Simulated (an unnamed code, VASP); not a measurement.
# Si131Ge (amorphous Si) in two plane-wave programs

Aim: how closely do two programs agree when they are given the same cell, functional and k mesh? Of the first pair: The structure shown is the start of the unnamed-code relaxation below; VASP solves that cell, so the two are compared at the walk's first step.

Calculated with the unnamed code; plane waves, with VASP 6.6.1 beside it; PBE.

## (1) The structure

The cell holds 132 atoms: 131 Si and 1 Ge. Its edges and angles: a = 13.966 Å, b = 13.966 Å, c = 13.966 Å, α = 90.0°, β = 90.0°, γ = 90.0°. It derives from Si (amorphous Si). As first built, before any earlier steps moved the atoms or strained the cell (in the runner's words): 132 atoms (132 Si) placed at random at 2.26 g/cm^3, melted at 2500 K for 20 ps at fixed volume with the modified Tersoff potential (Kumagai, Izumi, Hara and Sakai, Comput. Mater. Sci. 39, 457 (2007)). Quenched from 2500 K to 300 K at 20 K/ps and fixed volume, held 5 ps. The density is a measured one. Nearest the centre at fractional (0.702, 0.074, 0.903): Ge132 at 0.00 Å, Si130 at 2.38 Å, Si129 at 2.44 Å, Si40 at 2.50 Å, Si6 at 2.55 Å, Si112 at 2.59 Å, Si117 at 3.61 Å, Si8 at 3.62 Å.

## (2) the unnamed code: relaxation, PBE

The unnamed code runs on its default PAW (the set named soft_2) files.

The two programs are compared at the cell with which this relaxation starts, whose forces are those of its first step.

Input file input.yaml:

```yaml
crystal:
  lattice:
    - [13.9657, 0.0, 0.0]
    - [0.0, 13.9657, 0.0]
    - [0.0, 0.0, 13.9657]
  atoms:
    - { symbol: Si, position: [0.10312, 0.18653, 0.36539] }
    - { symbol: Si, position: [0.10274, 0.99833, 0.79225] }
[... 2 atom lines left out ...]
    - { symbol: Si, position: [0.6412, 0.76303, 0.1599] }
    - { symbol: Si, position: [0.69641, 0.06802, 0.08533] }
    - { symbol: Si, position: [0.79784, 0.81571, 0.18183] }
    - { symbol: Si, position: [0.68132, 0.85787, 0.76204] }
    - { symbol: Si, position: [0.91524, 0.71386, 0.9035] }
    - { symbol: Si, position: [0.84342, 0.16547, 0.68266] }
[... 12 atom lines left out ...]
    - { symbol: Si, position: [0.07399, 0.7382, 0.8319] }
[... 1 atom line left out ...]
    - { symbol: Si, position: [0.17238, 0.79785, 0.95993] }
[... 3 atom lines left out ...]
    - { symbol: Si, position: [0.4459, 0.942, 0.45836] }
    - { symbol: Si, position: [0.95443, 0.8662, 0.62626] }
    - { symbol: Si, position: [0.98786, 0.14012, 0.60225] }
[... 8 atom lines left out ...]
    - { symbol: Si, position: [0.57953, 0.45784, 0.57801] }
[... 5 atom lines left out ...]
    - { symbol: Si, position: [0.93993, 0.77167, 0.10356] }
[... 4 atom lines left out ...]
    - { symbol: Si, position: [0.39635, 0.81461, 0.14913] }
    - { symbol: Si, position: [0.42374, 0.05303, 0.08578] }
[... 1 atom line left out ...]
    - { symbol: Si, position: [0.80016, 0.5798, 0.28999] }
    - { symbol: Si, position: [0.62784, 0.27548, 0.2592] }
[... 3 atom lines left out ...]
    - { symbol: Si, position: [0.57397, 0.46552, 0.74654] }
    - { symbol: Si, position: [0.43277, 0.38495, 0.80586] }
    - { symbol: Si, position: [0.5976, 0.73904, 0.66812] }
    - { symbol: Si, position: [0.55835, 0.03015, 0.18298] }
[... 1 atom line left out ...]
    - { symbol: Si, position: [0.20257, 0.30812, 0.30252] }
[... 6 atom lines left out ...]
    - { symbol: Si, position: [0.71851, 0.3172, 0.39566] }
[... 1 atom line left out ...]
    - { symbol: Si, position: [0.66504, 0.7003, 0.51356] }
[... 13 atom lines left out ...]
    - { symbol: Si, position: [0.8465, 0.60004, 0.6539] }
[... 1 atom line left out ...]
    - { symbol: Si, position: [0.12787, 0.07927, 0.99608] }
[... 2 atom lines left out ...]
    - { symbol: Si, position: [0.13969, 0.92454, 0.06162] }
[... 4 atom lines left out ...]
    - { symbol: Si, position: [0.08396, 0.42604, 0.3215] }
    - { symbol: Si, position: [0.7454, 0.21592, 0.15102] }
[... 2 atom lines left out ...]
    - { symbol: Si, position: [0.79263, 0.63547, 0.80877] }
[... 5 atom lines left out ...]
    - { symbol: Si, position: [0.25275, 0.8942, 0.18412] }
    - { symbol: Si, position: [0.83997, 0.91519, 0.73215] }
    - { symbol: Si, position: [0.81668, 0.48563, 0.87785] }
[... 1 atom line left out ...]
    - { symbol: Si, position: [0.79761, 0.46667, 0.42104] }
    - { symbol: Si, position: [0.43337, 0.89941, 0.011] }
[... 1 atom line left out ...]
    - { symbol: Si, position: [0.31718, 0.85958, 0.89661] }
[... 2 atom lines left out ...]
    - { symbol: Si, position: [0.85417, 0.21135, 0.38175] }
    - { symbol: Si, position: [0.75923, 0.302, 0.01215] }
[... 4 atom lines left out ...]
    - { symbol: Si, position: [0.11602, 0.14432, 0.70549] }
[... 1 atom line left out ...]
    - { symbol: Si, position: [0.38273, 0.45671, 0.95134] }
[... 1 atom line left out ...]
    - { symbol: Si, position: [0.22599, 0.52988, 0.67632] }
[... 1 atom line left out ...]
    - { symbol: Si, position: [0.09657, 0.38954, 0.06733] }
    - { symbol: Si, position: [0.62857, 0.02159, 0.75386] }
[... 1 atom line left out ...]
    - { symbol: Si, position: [0.28052, 0.37251, 0.71648] }
kpoints:
  mp_grid: { grid: [1, 1, 1] }
hamiltonian:
  xc: pbe
scf:
  occupations: { method: gaussian, width: 0.025 }
output:
  forces: true
  eigenvalues: true
relax:
  f_tol: 0.05
  max_steps: 90
```

Command:

```console
$ dft run input.yaml --threads 4 --pin off --max-ram 8192MiB --backend cpu --events-out ev --progress --plain --runs-dir out
```

Numbers of over 12 decimals in the logs are rounded to 6 here.

The program printed:

```text
Engine: dft, aarch64-unknown-linux-gnu
Pseudopotentials: kind: paw
Pseudopotential: Si, paw, valence charge 4, recommended cutoff 420 eV (normal), Si.paw
Pseudopotential: Ge, paw, valence charge 14, recommended cutoff 420 eV (normal), Ge.paw
Functional definition: PBE
  parameter kappa = 0.804
  parameter beta = 0.066725
  exchange = pbe_x(kappa = kappa, mu = beta*pi^2/3)
  correlation = pbe_c(beta = beta)
Crystal: 132 atoms, lattice volume = 2723.881 Å³
Basis set: ecut = 420 eV, 52971 PW (Γ), exchange–correlation on 192×192×192 points (8 copies of the dense FFT grid, shifted against one another)
Bands: 401, of which v1, the nominal top of the filled ones, is band 269 counted from 1 (268 counted from 0)
Symmetry: 1 space group operations
Space group: P1 (ITA 1), of the structure as read, at distance tolerance 1.4e-4 Å
k-points: 1
Non-local potential: Si, projectors of the file, l = 0: 2, l = 1: 2, l = 2: 2
Non-local potential: Ge, projectors of the file, l = 0: 2, l = 1: 2, l = 2: 3, l = 3: 1
PAW form: soft (Blöchl's): semilocal exchange-correlation on the pseudo side does not see the compensation charge
PAW one-centre angular grid: Si, 110 points (default); XC on 64 Gauss nodes
PAW one-centre angular grid: Ge, 590 points (default); XC on 64 Gauss nodes
Initial density: superposition of atomic densities (neutral atoms: chi_scale 0, normalization atom), corrected by the library's trained network
Initial wavefunctions: pseudopotential atomic-orbital guess
Functional: x = pbe(κ = 0.804, μ = 0.219515), c = pbe(β = 0.066725)
SCF iter   1: F=—  HF=-87558.495664 eV  |F-HF|=—  |Δ(HF+E_count)|=         —  Δρ=3.13e-3  dr2=9.57e-1  ethr=1.77e-3  ⟨swp⟩=6.0  Hψ=1848  notcnv=0  defer=64
preconditioner: auto → Resta (q_TF=auto, 2.082 Å⁻¹)  ε∞=5.7  [insulator: Δε(μ)=0.202 eV  Ē_g=7.577 eV  σ=0.025 eV  W_gap=1.00  n_scr=436 (ndim 8)  ℏωp=16.3 eV  f_vac=0.001  D(μ)=0.00/eV (n_scr^D=0)  ε∞_Penn≈5.7]
SCF iter   2: F=—  HF=-87558.408546 eV  |F-HF|=—  |Δ(HF+E_count)|=   8.71e-2  Δρ=1.67e-3  dr2=1.68e-1  ethr=1.78e-4  ⟨swp⟩=2.0  Hψ=463  notcnv=0  defer=99
SCF iter   3: F=—  HF=-87558.391744 eV  |F-HF|=—  |Δ(HF+E_count)|=   1.68e-2  Δρ=3.97e-4  dr2=9.04e-3  ethr=3.12e-5  ⟨swp⟩=3.0  Hψ=554  notcnv=0  defer=124
SCF iter   4: F=—  HF=-87558.393489 eV  |F-HF|=—  |Δ(HF+E_count)|=   1.75e-3  Δρ=1.31e-4  dr2=9.19e-4  ethr=1.68e-6  ⟨swp⟩=2.0  Hψ=670  notcnv=0  defer=124
SCF iter   5: F=—  HF=-87558.394042 eV  |F-HF|=—  |Δ(HF+E_count)|=   5.53e-4  Δρ=5.78e-5  dr2=1.56e-4  ethr=1.71e-7  ⟨swp⟩=2.0  Hψ=546  notcnv=0  defer=124
SCF iter   6: F=-87558.394107 eV  HF=-87558.394095 eV  |F-HF|=1.16e-5  |Δ(HF+E_count)|=   5.33e-5  Δρ=2.39e-5  dr2=2.84e-5  ethr=1.16e-8  ⟨swp⟩=13.0  Hψ=2626  notcnv=0
SCF 1 converged in 6 iterations: F = -87558.394107 eV  dr2 = 2.84e-5
  greatest PAW one-centre occupation: 0.998 electrons in one spin orbital (limit 2), on the Ge atom at site 10 (counted from 0), in its partial waves of l = 2
relax step   1: F+E_penalty+E_count = -87558.39410696 eV  Δ(F+E_penalty+E_count) = +0.000e0 eV  max|allowed force component| = 5.250e-1 eV/Å  Δτ_max = 0.0000 Å  (6 SCF iters, dr2 threshold 6.25e-5 eV, accepted)
Initial density: handed on by an earlier stage of this run
Initial wavefunctions: those handed on with the density
iter 1 solved again at ethr=1.19e-5 eV; its pass at ethr=3.10e-3 eV (dr2=6.40e-2 eV) is discarded
SCF iter   1: F=—  HF=-87558.478002 eV  |F-HF|=—  |Δ(HF+E_count)|=         —  Δρ=1.00e-3  dr2=6.20e-2  ethr=1.19e-5  ⟨swp⟩=2.0  Hψ=1011  notcnv=0  defer=127
preconditioner: auto → Resta (q_TF=auto, 2.082 Å⁻¹)  ε∞=5.7  [insulator: Δε(μ)=0.134 eV  Ē_g=7.573 eV  σ=0.025 eV  W_gap=1.00  n_scr=436 (ndim 8)  ℏωp=16.3 eV  f_vac=0.002  D(μ)=0.07/eV (n_scr^D=0)  ε∞_Penn≈5.7]
SCF iter   2: F=—  HF=-87558.471993 eV  |F-HF|=—  |Δ(HF+E_count)|=   6.01e-3  Δρ=5.10e-4  dr2=6.66e-3  ethr=1.15e-5  ⟨swp⟩=2.0  Hψ=315  notcnv=0  defer=127
SCF iter   3: F=—  HF=-87558.472116 eV  |F-HF|=—  |Δ(HF+E_count)|=   1.23e-4  Δρ=1.56e-4  dr2=6.16e-4  ethr=1.24e-6  ⟨swp⟩=2.0  Hψ=543  notcnv=0  defer=127
SCF iter   4: F=—  HF=-87558.472151 eV  |F-HF|=—  |Δ(HF+E_count)|=   3.54e-5  Δρ=3.16e-5  dr2=5.16e-5  ethr=1.15e-7  ⟨swp⟩=2.0  Hψ=543  notcnv=0  defer=127
iter 5 did not close the SCF: its close was put off for the readings that it lacked (scf_convergence_deferred on its scf_iter line)
SCF iter   5: F=-87558.472153 eV  HF=-87558.472153 eV  |F-HF|=1.81e-7  |Δ(HF+E_count)|=   1.99e-6  Δρ=1.05e-5  dr2=5.11e-6  ethr=9.58e-9  ⟨swp⟩=2.0  Hψ=543  notcnv=0  defer=127
SCF iter   6: F=-87558.472155 eV  HF=-87558.472155 eV  |F-HF|=3.82e-7  |Δ(HF+E_count)|=   1.77e-6  Δρ=4.89e-6  dr2=1.19e-6  ethr=9.50e-10  ⟨swp⟩=10.0  Hψ=2049  notcnv=0
SCF 2 converged in 6 iterations: F = -87558.472155 eV  dr2 = 1.19e-6
[...]
- { symbol: Si, position: [0.985807, 0.252275, 0.478933] }
    - { symbol: Si, position: [0.232941, 0.659953, 0.032265] }
    - { symbol: Si, position: [0.445366, 0.942010, 0.458265] }
    - { symbol: Si, position: [0.954539, 0.865633, 0.625842] }
    - { symbol: Si, position: [0.987908, 0.139517, 0.601929] }
    - { symbol: Si, position: [0.913530, 0.242349, 0.956075] }
    - { symbol: Si, position: [0.865278, 0.038556, 0.399199] }
    - { symbol: Si, position: [0.863927, 0.736475, 0.318093] }
    - { symbol: Si, position: [0.959993, 0.620675, 0.044318] }
    - { symbol: Si, position: [0.280321, 0.583620, 0.893540] }
    - { symbol: Si, position: [0.797353, 0.791951, 0.465924] }
    - { symbol: Si, position: [0.303657, 0.052250, 0.209169] }
    - { symbol: Si, position: [0.039985, 0.699602, 0.324673] }
    - { symbol: Si, position: [0.579435, 0.458160, 0.577944] }
    - { symbol: Si, position: [0.659100, 0.253143, 0.887688] }
    - { symbol: Si, position: [0.105073, 0.376604, 0.484309] }
    - { symbol: Si, position: [0.023162, 0.129650, 0.222307] }
    - { symbol: Si, position: [0.404084, 0.463550, 0.338604] }
    - { symbol: Si, position: [0.622803, 0.624679, 0.789326] }
    - { symbol: Si, position: [0.940294, 0.773921, 0.101857] }
    - { symbol: Si, position: [0.932102, 0.993000, 0.250042] }
    - { symbol: Si, position: [0.225690, 0.706407, 0.506061] }
    - { symbol: Si, position: [0.454413, 0.802865, 0.368589] }
    - { symbol: Si, position: [0.482038, 0.571797, 0.026610] }
[...]
- { symbol: Si, position: [0.384253, 0.456963, 0.950916] }
    - { symbol: Si, position: [0.750657, 0.465119, 0.040485] }
    - { symbol: Si, position: [0.226023, 0.529068, 0.676171] }
    - { symbol: Si, position: [0.531605, 0.866985, 0.234631] }
    - { symbol: Si, position: [0.096541, 0.390193, 0.067502] }
    - { symbol: Si, position: [0.627631, 0.020492, 0.750063] }
    - { symbol: Si, position: [0.859391, 0.125361, 0.848916] }
    - { symbol: Si, position: [0.280150, 0.371835, 0.716281] }
```

The job ended after 3.9 min (4 threads of Arm Neoverse V2, shared host; peak memory 3.2 GiB).

Reading the cycles: dr2 is the Hartree energy of the density residual (eV), the measure of convergence; HF is the Harris–Foulkes estimate of the energy, which meets the free energy F at convergence.

## (3) VASP: single point, PBE, start cell, pair 1

The same cell, functional, mesh and smearing now go to VASP, with its own data sets.

Lines of VASP's logs that name or quote its potential files are left out.

Input file INCAR:

```
SYSTEM = Si131Ge
PREC = Accurate
ENCUT = 410
EDIFF = 1E-06
NELM = 120
ISMEAR = 0
SIGMA = 0.025
LREAL = Auto
ALGO = Normal
GGA = PE
NBANDS = 361
LORBIT = 11
LWAVE = .FALSE.
LCHARG = .FALSE.
ISIF = 2
LASPH = .TRUE.
GGA_COMPAT = .FALSE.
EFERMI = MIDGAP
```

Input file POSCAR:

```
Si131Ge
1.0
   13.9657000000      0.0000000000      0.0000000000
    0.0000000000     13.9657000000      0.0000000000
    0.0000000000      0.0000000000     13.9657000000
Si Ge
131 1
Direct
    0.1031169222      0.1865284232      0.3653880579
    0.1027374210      0.9983316268      0.7922481508
[... 2 atom lines left out ...]
    0.6411995102      0.7630265579      0.1598988952
    0.6964133556      0.0680166408      0.0853304883
    0.7978404233      0.8157127820      0.1818312007
    0.6813192321      0.8578732180      0.7620384227
    0.9152423437      0.7138632507      0.9034992875
    0.8434235305      0.1654696864      0.6826582269
[... 12 atom lines left out ...]
    0.9644128114      0.1081435231      0.0376422234
[... 1 atom line left out ...]
    0.8328118175      0.9725470259      0.1155473768
[... 3 atom lines left out ...]
    0.9544312136      0.8662007633      0.6262629156
    0.9878631218      0.1401218700      0.6022469336
    0.9120774469      0.2456017242      0.9528917276
[... 8 atom lines left out ...]
    0.6612486306      0.2475063907      0.8858417408
[... 5 atom lines left out ...]
    0.9319833592      0.9928897227      0.2500912951
[... 4 atom lines left out ...]
    0.4237381585      0.0530299233      0.0857815935
    0.4033524993      0.1917769965      0.9872115254
[... 1 atom line left out ...]
    0.6278382036      0.2754820739      0.2591993241
    0.7453188884      0.9615271701      0.4873368324
[... 3 atom lines left out ...]
    0.4327674230      0.3849502710      0.8058600715
    0.5975998339      0.7390392175      0.6681226147
    0.5583465204      0.0301524449      0.1829768647
    0.3536235205      0.0445520096      0.6861310210
[... 1 atom line left out ...]
    0.7159898895      0.3756274301      0.7863766227
[... 6 atom lines left out ...]
    0.5843817353      0.8148177320      0.0027997164
[... 1 atom line left out ...]
    0.4970105329      0.2342882920      0.8496602390
[... 13 atom lines left out ...]
    0.4984068110      0.1232090049      0.7161832203
[... 1 atom line left out ...]
    0.5257165770      0.6863171914      0.9117480685
[... 2 atom lines left out ...]
    0.8985299699      0.2397874793      0.2212277222
[... 4 atom lines left out ...]
    0.7453976528      0.2159218657      0.1510199990
    0.6355714357      0.3017321008      0.5415124197
[... 2 atom lines left out ...]
    0.9427167990      0.9795713784      0.8578803784
[... 5 atom lines left out ...]
    0.8399722176      0.9151922209      0.7321509126
    0.8166794360      0.4856326572      0.8778507343
    0.7559234410      0.0307968809      0.6446794647
[... 1 atom line left out ...]
    0.4333688967      0.8994106991      0.0109983746
    0.7123166043      0.8906893317      0.9248516007
[... 1 atom line left out ...]
    0.5360418740      0.1661212829      0.5540502803
[... 2 atom lines left out ...]
    0.7592315459      0.3019970356      0.0121511990
    0.7712395369      0.3110406209      0.6407126030
[... 4 atom lines left out ...]
    0.8770487695      0.8748218850      0.9776595516
[... 1 atom line left out ...]
    0.7497869781      0.4649534216      0.0400266367
[... 1 atom line left out ...]
    0.5317671151      0.8670600113      0.2334004024
[... 1 atom line left out ...]
    0.6285685644      0.0215886064      0.7538612458
    0.8559327495      0.1253929270      0.8493165398
[... 1 atom line left out ...]
    0.7024066105      0.0744896425      0.9032415131
```

Input file KPOINTS:

```
Automatic mesh
0
Gamma
1 1 1
0 0 0
```

PAW data sets: Si and Ge_d (PBE family, release 64).

Command:

```console
$ export OMP_NUM_THREADS=3
$ mpirun -np 1 vasp_gam
```

The program printed:

```text
[banner, memory and clock lines left out]
running    1 mpi-ranks, on    1 nodes
[...]
Offloading initialized ...    1 GPUs detected
[...]
LDA part: xc-table for (Slater+PW92), standard interpolation
 POSCAR, INCAR and KPOINTS ok, starting setup
[...]
entering main loop
       N       E                     dE             d eps       ncg     rms          rms(c)
DAV:   1     0.263628209732E+04    0.26363E+04   -0.19781E+05   722   0.115E+03
DAV:   2    -0.314130705997E+03   -0.29504E+04   -0.27488E+04   890   0.216E+02
DAV:   3    -0.682341775866E+03   -0.36821E+03   -0.35545E+03   899   0.830E+01
DAV:   4    -0.700333313261E+03   -0.17992E+02   -0.17684E+02   900   0.218E+01
[...]
DAV:  17    -0.687430319461E+03   -0.24207E-05   -0.10666E-06   604   0.167E-03    0.285E-03
DAV:  18    -0.687430320747E+03   -0.12860E-05   -0.92839E-07   508   0.134E-03    0.138E-03
DAV:  19    -0.687430320889E+03   -0.14149E-06   -0.25843E-07   460   0.794E-04
   1 F= -.68743032E+03 E0= -.68743032E+03  d E =-.842470E-05
```

Hardware: 1 × NVIDIA H100 80GB HBM3 (shared with other runs) with 1 MPI rank × 3 threads of AMD EPYC 7R13 (Zen 3), shared host.

From OUTCAR (step 3):

```text
  FREE ENERGIE OF THE ION-ELECTRON SYSTEM (eV)
  ---------------------------------------------------
  free  energy   TOTEN  =      -687.4303208888 eV

  energy  without entropy=     -687.4303124641  energy(sigma->0) =     -687.43031668
```

The run ends at a pressure of -0.19 GPa, with forces up to 0.57 eV/Å.

(Part 1 of 2 ends here.)

[Lines on the potential files, build, host, timing and source positions are cut from VASP's logs without a mark.]

[Logs are printed without paths, hosts, clocks, repeated set-up lines and the standing remarks that a program may print on its own settings, such as how far it seeks lower states.]

[Hosts, paths, dates, database ids (printed as entryN), source tags and the programs' standing remarks are cut or masked in the printed files.]

[VASP runs that did not converge can be left out without a line of their own.]
